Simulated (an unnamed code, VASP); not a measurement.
# Cross-check of AlN between VASP and the unnamed code

Wanted: the spread between two codes on one cell, functional and k mesh. The cell comes out of the VASP series on this material, whose earlier steps may have relaxed, scaled or displaced it; both programs get it as it stands.

Program: the unnamed code. Level of theory: plane waves, with VASP 6.6.1 beside it; relaxation of cell and atoms at r2SCAN with rVV10. Results are calculated unless marked as measured.

**1. The starting structure**

It takes space group P6_3mc (No. 186, hexagonal). Conventional cell: a = 3.102 Å, b = 3.102 Å, c = 4.969 Å, α = 90.00°, β = 90.00°, γ = 120.00°. Al has 4 N at 1.89 to 1.90 Å nearest. N has 4 Al at 1.89 to 1.90 Å nearest. Farther neighbours and most contacts between anions are not listed.

As a file:

```xyz
4
Lattice="3.1024 0.0000 0.0000 -1.5512 2.6868 0.0000 0.0000 0.0000 4.9694" Properties=species:S:1:pos:R:3 pbc="T T T"
Al    1.5512    0.8956    2.4929
Al    0.0000    1.7912    0.0082
N     1.5512    0.8956    4.3898
N     0.0000    1.7912    1.9051
```

**2. VASP: relaxation of cell and atoms, r2SCAN with rVV10**

The relaxed volume is the usual yardstick between codes: its relative difference is about their pressure difference at one cell divided by the bulk modulus.

Lines of VASP's logs that name or quote its potential files are left out.

INCAR reads:

```
SYSTEM = AlN
PREC = Accurate
ENCUT = 520
EDIFF = 1E-06
NELM = 100
ISMEAR = 0
SIGMA = 0.03
LREAL = .FALSE.
ALGO = Normal
METAGGA = R2SCAN
LUSE_VDW = .TRUE.
IVDW_NL = 2
BPARAM = 11.95
CPARAM = 0.0093
LASPH = .TRUE.
NBANDS = 14
LORBIT = 11
LWAVE = .FALSE.
LCHARG = .FALSE.
KPAR = 8
IBRION = 2
NSW = 50
ISIF = 3
EDIFFG = -0.006
```

POSCAR reads:

```
AlN
1.0
    3.1024489710      0.0000000000      0.0000000000
   -1.5512244855      2.6867996229      0.0000000000
    0.0000000000      0.0000000000      4.9694472396
Al N
2 2
Direct
    0.6666666667      0.3333333333      0.5016405342
    0.3333333333      0.6666666667      0.0016405342
    0.6666666667      0.3333333333      0.8833594658
    0.3333333333      0.6666666667      0.3833594658
```

KPOINTS reads:

```
Automatic mesh
0
Gamma
9 9 4
0 0 0
```

The projector-augmented-wave data sets are Al and N (PBE family, release 64).

Started as:

```console
mpirun -np 8 vasp_std
```

Numbers of over 12 decimals in the logs are rounded to 6 here.

What it wrote:

```text
[banner, memory and clock lines left out]
running    8 mpi-ranks, on    1 nodes
 distrk:  each k-point on    1 cores,    8 groups
 distr:  one band on    1 cores,    1 groups

 POSCAR found type information on POSCAR AlN
 POSCAR found :  2 types and       4 ions
|                                                                             |
|           W    W    AA    RRRRR   N    N  II  N    N   GGGG   !!!           |
|           W    W   A  A   R    R  NN   N  II  NN   N  G    G  !!!           |
|           W    W  A    A  R    R  N N  N  II  N N  N  G       !!!           |
|           W WW W  AAAAAA  RRRRR   N  N N  II  N  N N  G  GGG   !            |
|           WW  WW  A    A  R   R   N   NN  II  N   NN  G    G                |
|           W    W  A    A  R    R  N    N  II  N    N   GGGG   !!!           |
|                                                                             |
|     For optimal performance we recommend to set                             |
|       NCORE = 2 up to number-of-cores-per-socket                            |
|     NCORE specifies how many cores store one orbital (NPAR=cpu/NCORE).      |
|     This setting can greatly improve the performance of VASP for DFT.       |
|     The default, NCORE=1 might be grossly inefficient on modern             |
|     multi-core architectures or massively parallel machines. Do your        |
|     Unfortunately you need to use the default for GW and RPA                |
|     calculations (for HF NCORE is supported but not extensively tested      |
|     yet).                                                                   |
|                                                                             |

|                                                                             |
|               ----> ADVICE to this user running VASP <----                  |
|                                                                             |
|     You have switched on vdW-DFT.                                           |
|     This routine was written and supplied by Jiri Klimes. We recommend      |
|     that you carefully read and cite the following publications:            |
|       J. Klimes, D.R. Bowler, A. Michelides                                 |
|          J. Phys.: Cond Matt. 22 022201 (2010)                              |
|       J. Klimes, D.R. Bowler, A. Michelides                                 |
|          Phys. Rev. B. 83, 195131 (2011)                                    |
|     and references therein.                                                 |
|                                                                             |

|                                                                             |
|               ----> ADVICE to this user running VASP <----                  |
|                                                                             |
|     You enforced a specific xc type in the INCAR file but a different       |
|     [... a line on the potential file left out ...]
|     I HOPE YOU KNOW WHAT YOU ARE DOING!                                     |
|                                                                             |

 LDA part: xc-table for (None), standard interpolation
 POSCAR, INCAR and KPOINTS ok, starting setup
 FFT: planning ... GRIDC
 FFT: planning ... GRID_SOFT
 FFT: planning ... GRID
 WAVECAR not read
 entering main loop
       N       E                     dE             d eps       ncg     rms          rms(c)
Total rVV10 correction in eV:      0.2900913    20.3831987
Total rVV10 correction in eV:      0.2900913    20.3831987
Total rVV10 correction in eV:      0.2900913    20.3831987
Total rVV10 correction in eV:      0.2900913    20.3831987
Total rVV10 correction in eV:      0.2900913    20.3831987
Total rVV10 correction in eV:      0.2900913    20.3831987
Total rVV10 correction in eV:      0.2900913    20.3831987
Total rVV10 correction in eV:      0.2900913    20.3831987
DAV:   1     0.371679612263E+02    0.37168E+02   -0.77166E+03  1008   0.106E+03
DAV:   2    -0.427668297304E+02   -0.79935E+02   -0.73920E+02  1448   0.212E+02
DAV:   3    -0.466856274201E+02   -0.39188E+01   -0.39014E+01  1332   0.487E+01
DAV:   4    -0.467141911887E+02   -0.28564E-01   -0.28558E-01  1170   0.483E+00
DAV:   5    -0.467145791228E+02   -0.38793E-03   -0.38791E-03  1326   0.567E-01    0.125E+01
Total rVV10 correction in eV:      0.3367530    20.3831982
Total rVV10 correction in eV:      0.3367530    20.3831982
[...]
Total rVV10 correction in eV:      0.3721279    20.3831983
Total rVV10 correction in eV:      0.3721279    20.3831983
Total rVV10 correction in eV:      0.3721279    20.3831983
Total rVV10 correction in eV:      0.3721279    20.3831983
   1 F= -.38083236E+02 E0= -.38083236E+02  d E =-.380832E+02
 curvature:   0.00 expect dE= 0.000E+00 dE for cont linesearch  0.000E+00
 trial: gam= 0.00000 g(F)=  0.150E-09 g(S)=  0.825E-04 ort = 0.000E+00 (trialstep = 0.100E+01)
 search vector abs. value=  0.825E-04
 bond charge predicted
       N       E                     dE             d eps       ncg     rms          rms(c)
Total rVV10 correction in eV:      0.3720472    20.3831983
Total rVV10 correction in eV:      0.3720472    20.3831983
Total rVV10 correction in eV:      0.3720472    20.3831983
Total rVV10 correction in eV:      0.3720472    20.3831983
[...]
DAV:   5    -0.380831775844E+02    0.23001E-05   -0.97151E-08   624   0.368E-03    0.682E-04
Total rVV10 correction in eV:      0.3718212    20.3831983
Total rVV10 correction in eV:      0.3718212    20.3831983
Total rVV10 correction in eV:      0.3718212    20.3831983
Total rVV10 correction in eV:      0.3718212    20.3831983
Total rVV10 correction in eV:      0.3718212    20.3831983
Total rVV10 correction in eV:      0.3718212    20.3831983
Total rVV10 correction in eV:      0.3718212    20.3831983
Total rVV10 correction in eV:      0.3718212    20.3831983
DAV:   6    -0.380831773881E+02    0.19630E-06   -0.26419E-08   576   0.139E-03
Total rVV10 correction in eV:      0.3718234    20.3831983
Total rVV10 correction in eV:      0.3718234    20.3831983
Total rVV10 correction in eV:      0.3718234    20.3831983
Total rVV10 correction in eV:      0.3718234    20.3831983
Total rVV10 correction in eV:      0.3718234    20.3831983
Total rVV10 correction in eV:      0.3718234    20.3831983
Total rVV10 correction in eV:      0.3718234    20.3831983
Total rVV10 correction in eV:      0.3718234    20.3831983
Total rVV10 correction in eV:      0.3718217    20.3831983
Total rVV10 correction in eV:      0.3718217    20.3831983
Total rVV10 correction in eV:      0.3718217    20.3831983
Total rVV10 correction in eV:      0.3718217    20.3831983
Total rVV10 correction in eV:      0.3718217    20.3831983
Total rVV10 correction in eV:      0.3718217    20.3831983
Total rVV10 correction in eV:      0.3718217    20.3831983
Total rVV10 correction in eV:      0.3718217    20.3831983
   2 F= -.38083177E+02 E0= -.38083177E+02  d E =0.584913E-04
 trial-energy change:    0.000058  1 .order    0.000017   -0.000083    0.000117
 step:   0.2091(harm=  0.4125)  dis= 0.00000  next Energy=   -38.083244 (dE=-0.825E-05)
 bond charge predicted
       N       E                     dE             d eps       ncg     rms          rms(c)
Total rVV10 correction in eV:      0.3718855    20.3831983
Total rVV10 correction in eV:      0.3718855    20.3831983
Total rVV10 correction in eV:      0.3718855    20.3831983
Total rVV10 correction in eV:      0.3718855    20.3831983
Total rVV10 correction in eV:      0.3718855    20.3831983
Total rVV10 correction in eV:      0.3718855    20.3831983
Total rVV10 correction in eV:      0.3718855    20.3831983
Total rVV10 correction in eV:      0.3718855    20.3831983
DAV:   1    -0.380832921666E+02   -0.11458E-03   -0.15927E-03  1152   0.349E-01    0.586E-02
Total rVV10 correction in eV:      0.3720659    20.3831983
Total rVV10 correction in eV:      0.3720659    20.3831983
Total rVV10 correction in eV:      0.3720659    20.3831983
Total rVV10 correction in eV:      0.3720659    20.3831983
Total rVV10 correction in eV:      0.3720659    20.3831983
Total rVV10 correction in eV:      0.3720659    20.3831983
Total rVV10 correction in eV:      0.3720659    20.3831983
Total rVV10 correction in eV:      0.3720659    20.3831983
DAV:   2    -0.380832195041E+02    0.72662E-04   -0.19268E-04  1254   0.111E-01    0.176E-02
Total rVV10 correction in eV:      0.3720738    20.3831983
Total rVV10 correction in eV:      0.3720738    20.3831983
Total rVV10 correction in eV:      0.3720738    20.3831983
Total rVV10 correction in eV:      0.3720738    20.3831983
Total rVV10 correction in eV:      0.3720738    20.3831983
Total rVV10 correction in eV:      0.3720738    20.3831983
Total rVV10 correction in eV:      0.3720738    20.3831983
Total rVV10 correction in eV:      0.3720738    20.3831983
DAV:   3    -0.380832267517E+02   -0.72476E-05   -0.16559E-05  1158   0.317E-02    0.674E-03
Total rVV10 correction in eV:      0.3720593    20.3831983
Total rVV10 correction in eV:      0.3720593    20.3831983
Total rVV10 correction in eV:      0.3720593    20.3831983
Total rVV10 correction in eV:      0.3720593    20.3831983
Total rVV10 correction in eV:      0.3720593    20.3831983
Total rVV10 correction in eV:      0.3720593    20.3831983
Total rVV10 correction in eV:      0.3720593    20.3831983
Total rVV10 correction in eV:      0.3720593    20.3831983
DAV:   4    -0.380832301912E+02   -0.34395E-05   -0.53109E-07   720   0.687E-03    0.248E-03
Total rVV10 correction in eV:      0.3720589    20.3831983
Total rVV10 correction in eV:      0.3720589    20.3831983
Total rVV10 correction in eV:      0.3720589    20.3831983
Total rVV10 correction in eV:      0.3720589    20.3831983
Total rVV10 correction in eV:      0.3720589    20.3831983
Total rVV10 correction in eV:      0.3720589    20.3831983
Total rVV10 correction in eV:      0.3720589    20.3831983
Total rVV10 correction in eV:      0.3720589    20.3831983
DAV:   5    -0.380832318330E+02   -0.16417E-05   -0.62093E-08   588   0.300E-03    0.540E-04
Total rVV10 correction in eV:      0.3720606    20.3831983
Total rVV10 correction in eV:      0.3720606    20.3831983
Total rVV10 correction in eV:      0.3720606    20.3831983
Total rVV10 correction in eV:      0.3720606    20.3831983
Total rVV10 correction in eV:      0.3720606    20.3831983
Total rVV10 correction in eV:      0.3720606    20.3831983
Total rVV10 correction in eV:      0.3720606    20.3831983
Total rVV10 correction in eV:      0.3720606    20.3831983
DAV:   6    -0.380832319897E+02   -0.15677E-06   -0.17616E-08   558   0.113E-03
Total rVV10 correction in eV:      0.3720588    20.3831983
Total rVV10 correction in eV:      0.3720588    20.3831983
Total rVV10 correction in eV:      0.3720588    20.3831983
Total rVV10 correction in eV:      0.3720588    20.3831983
Total rVV10 correction in eV:      0.3720588    20.3831983
Total rVV10 correction in eV:      0.3720588    20.3831983
Total rVV10 correction in eV:      0.3720588    20.3831983
Total rVV10 correction in eV:      0.3720588    20.3831983
Total rVV10 correction in eV:      0.3720601    20.3831983
Total rVV10 correction in eV:      0.3720601    20.3831983
Total rVV10 correction in eV:      0.3720601    20.3831983
Total rVV10 correction in eV:      0.3720601    20.3831983
Total rVV10 correction in eV:      0.3720601    20.3831983
Total rVV10 correction in eV:      0.3720601    20.3831983
Total rVV10 correction in eV:      0.3720601    20.3831983
Total rVV10 correction in eV:      0.3720601    20.3831983
   3 F= -.38083232E+02 E0= -.38083232E+02  d E =0.388966E-05
 curvature:  -0.18 expect dE=-0.702E-06 dE for cont linesearch -0.631E-06
 trial: gam=-0.15844 g(F)=  0.425E-07 g(S)=  0.383E-05 ort = 0.169E-04 (trialstep = 0.842E+00)
 search vector abs. value=  0.571E-06
 reached required accuracy - stopping structural energy minimisation
```

Parts of OUTCAR (step 2):

```text
ion  position               nearest neighbor table
   1  0.667  0.333  0.502-   4 1.89   4 1.89   4 1.89   3 1.90   2 3.06   2 3.06   2 3.06   2 3.06
                             2 3.06   2 3.06
   2  0.333  0.667  0.002-   3 1.89   3 1.89   3 1.89   4 1.90   1 3.06   1 3.06   1 3.06   1 3.06
                             1 3.06   1 3.06
   3  0.667  0.333  0.883-   2 1.89   2 1.89   2 1.89   1 1.90
   4  0.333  0.667  0.383-   1 1.89   1 1.89   1 1.89   2 1.90

  LATTYP: Found a hexagonal cell.
 ALAT       =     3.1024489710
 C/A-ratio  =     1.6017821038

 Subroutine GETGRP returns: Found 12 space group operations
 (whereof  6 operations were pure point group operations)

The static configuration has the point symmetry C_3v.
 The point group associated with its full space group is C_6v.

 Found     36 irreducible k-points:

   k-points           NKPTS =     36   k-points in BZ     NKDIM =     36   number of bands    NBANDS=     14

   dimension x,y,z NGX =    24 NGY =   24 NGZ =   40
   dimension x,y,z NGXF=    48 NGYF=   48 NGZF=   80

   ENCUT  =  520.0 eV  38.22 Ry    6.18 a.u.   5.77  5.77  9.24*2*pi/ulx,y,z

   NELECT =      16.0000    total number of electrons

 k-points in reciprocal lattice and weights: Automatic mesh
   0.00000000  0.00000000  0.00000000       0.003
   0.11111111  0.00000000  0.00000000       0.019
   0.22222222  0.00000000  0.00000000       0.019
   0.33333333 -0.00000000  0.00000000       0.019
   0.44444444  0.00000000  0.00000000       0.019
   0.11111111  0.11111111  0.00000000       0.019
   0.22222222  0.11111111  0.00000000       0.037
   0.33333333  0.11111111  0.00000000       0.037
   0.44444444  0.11111111  0.00000000       0.019
[...]
0.33333333  0.22222222  0.50000000       0.037
   0.33333333  0.33333333  0.50000000       0.006

 average (electrostatic) potential at core
       1 -74.4190       2 -74.4190       3 -62.6968       4 -62.6968

 E-fermi :   6.1321

 k-point     1 :       0.0000    0.0000    0.0000
  band No.  band energies     occupation
    ...
      4       5.0678      2.00000
      5       5.0678      2.00000
      6       5.7316      2.00000
      7       5.7316      2.00000
      8       5.9613      2.00000
      9      10.8814      0.00000
     10      13.5061      0.00000
     11      17.5815      0.00000
     12      18.0062      0.00000
     13      18.0062      0.00000
    ...

 k-point     2 :       0.1111    0.0000    0.0000
  band No.  band energies     occupation
    ...
      4       4.3625      2.00000
      5       4.8650      2.00000
      6       5.0607      2.00000
      7       5.7049      2.00000
      8       5.8892      2.00000
      9      11.5688      0.00000
     10      14.1264      0.00000
     11      16.8165      0.00000
     12      17.0666      0.00000
     13      18.4874      0.00000
    ...

 k-point     3 :       0.2222    0.0000    0.0000
  band No.  band energies     occupation
    ...
      4       2.8408      2.00000
      5       3.7834      2.00000
      6       4.4481      2.00000
      7       5.5745      2.00000
      8       5.6234      2.00000
      9      12.7116      0.00000
     10      14.5836      0.00000
     11      15.1214      0.00000
     12      16.7677      0.00000
     13      18.6618      0.00000
    ...

  Total       -0.0124665     -0.0124665     -0.0025200      0.0000000      0.0000000      0.0000000
  in kB       -0.4823499     -0.4823499     -0.0975036      0.0000000      0.0000000      0.0000000
  external PRESSURE =      -0.3540678 kB  Pullay stress =       0.0000000 kB

  energy-cutoff  :      520.00
  volume of cell :       41.41
      direct lattice vectors                 reciprocal lattice vectors
     3.102036461  0.000000000 -0.000000000     0.322368874  0.186119756  0.000000000
    -1.551018231  2.686442379 -0.000000000     0.000000000  0.372239512  0.000000000
    -0.000000000  0.000000000  4.968998562     0.000000000  0.000000000  0.201247794

 POSITION                                       TOTAL-FORCE (eV/Angst)
 -----------------------------------------------------------------------------------
      1.55102      0.89548      2.49265        -0.000000      0.000000      0.000469
     -0.00000      1.79096      0.00815        -0.000000     -0.000000      0.000469
      1.55102      0.89548      4.38941         0.000000      0.000000     -0.000469
     -0.00000      1.79096      1.90491         0.000000     -0.000000     -0.000469
 -----------------------------------------------------------------------------------
    total drift:                               -0.000000      0.000000      0.000916

  FREE ENERGIE OF THE ION-ELECTRON SYSTEM (eV)
  ---------------------------------------------------
  free  energy   TOTEN  =       -38.0832319897 eV

  energy  without entropy=      -38.0832319897  energy(sigma->0) =      -38.08323199

 reached required accuracy - stopping structural energy minimisation

 total charge
# of ion       s       p       d       tot
------------------------------------------
    1        0.369   0.453   0.000   0.821
    2        0.369   0.453   0.000   0.821
    3        1.230   2.674   0.000   3.904
    4        1.230   2.674   0.000   3.904
--------------------------------------------------
tot          3.198   6.253   0.000   9.451

[... 3 further parts left out ...]
```

CONTCAR:

```
AlN
   1.00000000000000
     3.1020364612386602    0.0000000000000000   -0.0000000000000000
    -1.5510182306193301    2.6864423789673437   -0.0000000000000000
    -0.0000000000000000    0.0000000000000000    4.9689985622198796
  Al              N
     2     2
Direct
     0.6666666667000030    0.3333333332999970    0.5016404777735731
     0.3333333332999970    0.6666666667000030    0.0016404777735732
     0.6666666667000030    0.3333333332999970    0.8833595222264249
     0.3333333332999970    0.6666666667000030    0.3833595222264248
```

The run keeps the 12 symmetry operations of its start, so it cannot find a distortion of lower symmetry.

(Continued in part 2 of 2.)

[Lines on the potential files, build, host, timing and source positions are cut from VASP's logs without a mark.]

[Logs are printed without paths, hosts, clocks, repeated set-up lines and the standing remarks that a program may print on its own settings, such as how far it seeks lower states.]

[Hosts, paths, dates, database ids (printed as entryN), source tags and the programs' standing remarks are cut or masked in the printed files.]
